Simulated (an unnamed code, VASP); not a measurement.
# CuTe in two plane-wave programs

Wanted: the spread between two codes on one cell, functional and k mesh.

Method: plane waves, with VASP 6.6.1 beside it; single point at PBEsol, in the unnamed code.

**1. Starting point**

The structure is orthorhombic, space group Pmmn (No. 59). The conventional cell has a = 3.155 Å, b = 4.092 Å, c = 6.956 Å, α = 90.00°, β = 90.00°, γ = 90.00°. Te has 4 Cu at 2.60 to 2.76 Å and 2 Te at 3.15 Å nearest. Nearest to Cu lie 4 Te at 2.60 to 2.76 Å and 4 Cu at 2.67 Å. Farther neighbours and most contacts between anions are not listed.

**2. VASP: single point, PBEsol**

A single point gives forces, pressure and levels at one fixed geometry, so differences don't come from the geometry; what else differs is listed under the comparison.

Lines of VASP's logs that name or quote its potential files are left out.

INCAR

```
SYSTEM = CuTe
PREC = Accurate
ENCUT = 400
EDIFF = 1E-05
NELM = 100
ISMEAR = 0
SIGMA = 0.05
LREAL = .FALSE.
ALGO = Normal
GGA = PS
NBANDS = 25
ISPIN = 2
MAGMOM = 0 0 0.6 -0.6
LASPH = .TRUE.
LMAXMIX = 4
LORBIT = 11
LWAVE = .FALSE.
LCHARG = .FALSE.
KPAR = 8
```

POSCAR

```
CuTe
1.0
    3.1550000000      0.0000000000      0.0000000000
    0.0000000000      4.0920000000      0.0000000000
    0.0000000000      0.0000000000      6.9560000000
Te Cu
2 2
Direct
    0.5000000000      0.5000000000      0.7787000000
    0.0000000000      0.0000000000      0.2213000000
    0.5000000000      0.0000000000      0.5473000000
    0.0000000000      0.5000000000      0.4527000000
```

KPOINTS

```
Automatic mesh
0
Gamma
8 6 4
0 0 0
```

Potentials, in the order of the species: Te and Cu (PBE family, release 64).

The run is started by

```
> mpirun -np 8 vasp_std
```

Numbers of over 12 decimals in the logs are rounded to 6 here.

The program printed:

```text
[banner, memory and clock lines left out]
running    8 mpi-ranks, on    1 nodes
 distrk:  each k-point on    1 cores,    8 groups
 distr:  one band on    1 cores,    1 groups

 POSCAR found type information on POSCAR TeCu
 POSCAR found :  2 types and       4 ions
|                                                                             |
|           W    W    AA    RRRRR   N    N  II  N    N   GGGG   !!!           |
|           W    W   A  A   R    R  NN   N  II  NN   N  G    G  !!!           |
|           W    W  A    A  R    R  N N  N  II  N N  N  G       !!!           |
|           W WW W  AAAAAA  RRRRR   N  N N  II  N  N N  G  GGG   !            |
|           WW  WW  A    A  R   R   N   NN  II  N   NN  G    G                |
|           W    W  A    A  R    R  N    N  II  N    N   GGGG   !!!           |
|                                                                             |
|     For optimal performance we recommend to set                             |
|       NCORE = 2 up to number-of-cores-per-socket                            |
|     NCORE specifies how many cores store one orbital (NPAR=cpu/NCORE).      |
|     This setting can greatly improve the performance of VASP for DFT.       |
|     The default, NCORE=1 might be grossly inefficient on modern             |
|     multi-core architectures or massively parallel machines. Do your        |
|     Unfortunately you need to use the default for GW and RPA                |
|     calculations (for HF NCORE is supported but not extensively tested      |
|     yet).                                                                   |
|                                                                             |

|                                                                             |
|               ----> ADVICE to this user running VASP <----                  |
|                                                                             |
|     You enforced a specific xc type in the INCAR file but a different       |
|     [... a line on the potential file left out ...]
|     I HOPE YOU KNOW WHAT YOU ARE DOING!                                     |
|                                                                             |

 LDA part: xc-table for (Slater+PW92), standard interpolation
 POSCAR, INCAR and KPOINTS ok, starting setup
 FFT: planning ... GRIDC
 FFT: planning ... GRID_SOFT
 FFT: planning ... GRID
 WAVECAR not read
 entering main loop
       N       E                     dE             d eps       ncg     rms          rms(c)
DAV:   1     0.212882742719E+03    0.21288E+03   -0.11973E+04  6000   0.127E+03
DAV:   2    -0.267782085544E+01   -0.21556E+03   -0.20350E+03  6027   0.279E+02
DAV:   3    -0.171166529443E+02   -0.14439E+02   -0.13878E+02  7892   0.946E+01
DAV:   4    -0.176758815034E+02   -0.55923E+00   -0.55784E+00  8078   0.163E+01
DAV:   5    -0.176937708885E+02   -0.17889E-01   -0.17887E-01  9000   0.295E+00    0.166E+01
DAV:   6    -0.185918515700E+02   -0.89808E+00   -0.31001E+01  7318   0.144E+02    0.121E+01
DAV:   7    -0.159162045272E+02    0.26756E+01   -0.85815E+00  7594   0.815E+01    0.371E+00
DAV:   8    -0.159560167880E+02   -0.39812E-01   -0.12065E+00  9566   0.212E+01    0.226E+00
DAV:   9    -0.159138066580E+02    0.42210E-01   -0.30803E-01  8486   0.134E+01    0.161E+00
DAV:  10    -0.159207081691E+02   -0.69015E-02   -0.38366E-02  7510   0.566E+00    0.116E+00
DAV:  11    -0.159187468537E+02    0.19613E-02   -0.33415E-03  9306   0.784E-01    0.689E-01
DAV:  12    -0.159136702500E+02    0.50766E-02   -0.16176E-02  7979   0.387E+00    0.322E-01
DAV:  13    -0.159139163411E+02   -0.24609E-03   -0.30504E-03  7243   0.424E-01    0.184E-01
DAV:  14    -0.159139268875E+02   -0.10546E-04   -0.59375E-05  6836   0.585E-02    0.199E-01
DAV:  15    -0.159139093206E+02    0.17567E-04   -0.75561E-06  4402   0.254E-02    0.147E-01
DAV:  16    -0.159138889616E+02    0.20359E-04   -0.11930E-04  8838   0.141E-01    0.949E-02
DAV:  17    -0.159138881094E+02    0.85222E-06   -0.78173E-06  3680   0.399E-02
   1 F= -.15913888E+02 E0= -.15912708E+02  d E =-.235998E-02  mag=    -0.0000
```

From OUTCAR (step 2):

```text
ion  position               nearest neighbor table
   1  0.500  0.500  0.779-   3 2.60   3 2.60   4 2.76   4 2.76
   2  0.000  0.000  0.221-   4 2.60   4 2.60   3 2.76   3 2.76
   3  0.500  0.000  0.547-   1 2.60   1 2.60   4 2.67   4 2.67   4 2.67   4 2.67   2 2.76   2 2.76

  LATTYP: Found a simple orthorhombic cell.
 ALAT       =     3.1550000000
 B/A-ratio  =     1.2969889065
 C/A-ratio  =     2.2047543582

 Subroutine GETGRP returns: Found  8 space group operations
 (whereof  4 operations were pure point group operations)

The static configuration has the point symmetry C_2v.
 The point group associated with its full space group is D_2h.

 Found     60 irreducible k-points:

   k-points           NKPTS =     60   k-points in BZ     NKDIM =     60   number of bands    NBANDS=     25

   dimension x,y,z NGX =    24 NGY =   28 NGZ =   48
   dimension x,y,z NGXF=    48 NGYF=   56 NGZF=   96

   ENCUT  =  400.0 eV  29.40 Ry    5.42 a.u.   5.15  6.67 11.34*2*pi/ulx,y,z

   NELECT =      34.0000    total number of electrons

 k-points in reciprocal lattice and weights: Automatic mesh
   0.00000000  0.00000000  0.00000000       0.005
   0.12500000  0.00000000  0.00000000       0.010
   0.25000000  0.00000000  0.00000000       0.010
   0.37500000  0.00000000  0.00000000       0.010
   0.50000000  0.00000000  0.00000000       0.005
   0.00000000  0.16666667  0.00000000       0.010
   0.12500000  0.16666667  0.00000000       0.021
   0.25000000  0.16666667  0.00000000       0.021
   0.37500000  0.16666667  0.00000000       0.021
[...]
0.37500000  0.50000000  0.50000000       0.010
   0.50000000  0.50000000  0.50000000       0.005

 average (electrostatic) potential at core
       1 -88.1442       2 -88.1442       3 -64.5837       4 -64.5837

 E-fermi :   6.3337

 spin component 1
 k-point     1 :       0.0000    0.0000    0.0000
  band No.  band energies     occupation
    ...
     11       3.8884      1.00000
     12       4.0737      1.00000
     13       4.1325      1.00000
     14       4.5612      1.00000
     15       5.4376      1.00000
     16       6.6379      0.00000
     17       7.8948      0.00000
     18       8.2034      0.00000
     19       8.8324      0.00000
     20       9.5981      0.00000
    ...

 k-point     2 :       0.1250    0.0000    0.0000
  band No.  band energies     occupation
    ...
     11       3.8543      1.00000
     12       3.8804      1.00000
     13       4.1276      1.00000
     14       4.8603      1.00000
     15       5.6366      1.00000
     16       6.5985      0.00000
     17       6.7315      0.00000
     18       7.6713      0.00000
     19       8.2590      0.00000
     20       8.9853      0.00000
    ...

 k-point     3 :       0.2500    0.0000    0.0000
  band No.  band energies     occupation
    ...
     13       4.2191      1.00000
     14       4.6001      1.00000
     15       5.4256      1.00000
     16       5.5043      1.00000
     17       6.1224      1.00000
     18       6.9650      0.00000
     19       8.6871      0.00000
     20       9.3862      0.00000
     21      10.5460      0.00000
     22      11.2206      0.00000
    ...

 k-point     4 :       0.3750    0.0000    0.0000
  band No.  band energies     occupation
    ...
     13       4.1141      1.00000
     14       4.2270      1.00000
     15       4.5710      1.00000
     16       6.0545      1.00000
     17       6.1706      1.00000
     18       7.1343      0.00000
     19       9.1259      0.00000
     20       9.4593      0.00000
     21      10.3974      0.00000
     22      11.9763      0.00000
    ...

 k-point     5 :       0.5000    0.0000    0.0000
  band No.  band energies     occupation
    ...
     12       3.9251      1.00000
     13       4.0833      1.00000
     14       4.0833      1.00000
     15       5.0597      1.00000
     16       5.0597      1.00000
     17       6.8732      0.00000
     18       6.8732      0.00000
     19       9.5860      0.00000
     20       9.5860      0.00000
     21      11.4823      0.00000
    ...

 k-point     6 :       0.0000    0.1667    0.0000
  band No.  band energies     occupation
    ...
     12       3.8122      1.00000
     13       3.9963      1.00000
     14       4.4775      1.00000
     15       5.2251      1.00000
     16       5.4813      1.00000
     17       8.4048      0.00000
     18       9.0427      0.00000
     19       9.3919      0.00000
     20       9.6022      0.00000
     21      10.7305      0.00000
    ...

  Total       -1.7483934     -1.8362480     -1.2741410      0.0000000      0.0000000      0.0000000
  in kB      -31.1928588    -32.7602617    -22.7317837      0.0000000      0.0000000      0.0000000
  external PRESSURE =     -28.8949681 kB  Pullay stress =       0.0000000 kB

  energy-cutoff  :      400.00
  volume of cell :       89.80
      direct lattice vectors                 reciprocal lattice vectors
     3.155000000  0.000000000  0.000000000     0.316957211  0.000000000  0.000000000
     0.000000000  4.092000000  0.000000000     0.000000000  0.244379277  0.000000000
     0.000000000  0.000000000  6.956000000     0.000000000  0.000000000  0.143760782

 POSITION                                       TOTAL-FORCE (eV/Angst)
 -----------------------------------------------------------------------------------
      1.57750      2.04600      5.41664         0.000000      0.000000     -0.252413
      0.00000      0.00000      1.53936         0.000000      0.000000      0.252413
      1.57750      0.00000      3.80702         0.000000      0.000000     -0.118595
      0.00000      2.04600      3.14898         0.000000      0.000000      0.118595
 -----------------------------------------------------------------------------------
    total drift:                                0.000000      0.000000     -0.000000

  FREE ENERGIE OF THE ION-ELECTRON SYSTEM (eV)
  ---------------------------------------------------
  free  energy   TOTEN  =       -15.9138881094 eV

  energy  without entropy=      -15.9115281339  energy(sigma->0) =      -15.91270812

 total charge
# of ion       s       p       d       tot
------------------------------------------
    1        1.401   1.872   0.055   3.328
    2        1.401   1.872   0.055   3.328
    3        0.390   0.347   9.216   9.953
    4        0.390   0.347   9.216   9.953
--------------------------------------------------
tot          3.582   4.438  18.542  26.562

 magnetization (x)
# of ion       s       p       d       tot
------------------------------------------
    1        0.000   0.000  -0.000   0.000
    2       -0.000  -0.000   0.000  -0.000
    3       -0.000  -0.000  -0.000  -0.000
    4        0.000   0.000   0.000   0.000
--------------------------------------------------
tot          0.000   0.000   0.000   0.000

[... 1 further part left out ...]
```

The moments of the start collapse, so the state is non-magnetic; other starts or orders were not tried. The k-mesh is coarse for a metal.

(Part 1 of 2 ends here.)

[Lines on the potential files, build, host, timing and source positions are cut from VASP's logs without a mark.]

[Logs are printed without paths, hosts, clocks, repeated set-up lines and the standing remarks that a program may print on its own settings, such as how far it seeks lower states.]

[Hosts, paths, dates, database ids (printed as entryN), source tags and the programs' standing remarks are cut or masked in the printed files.]
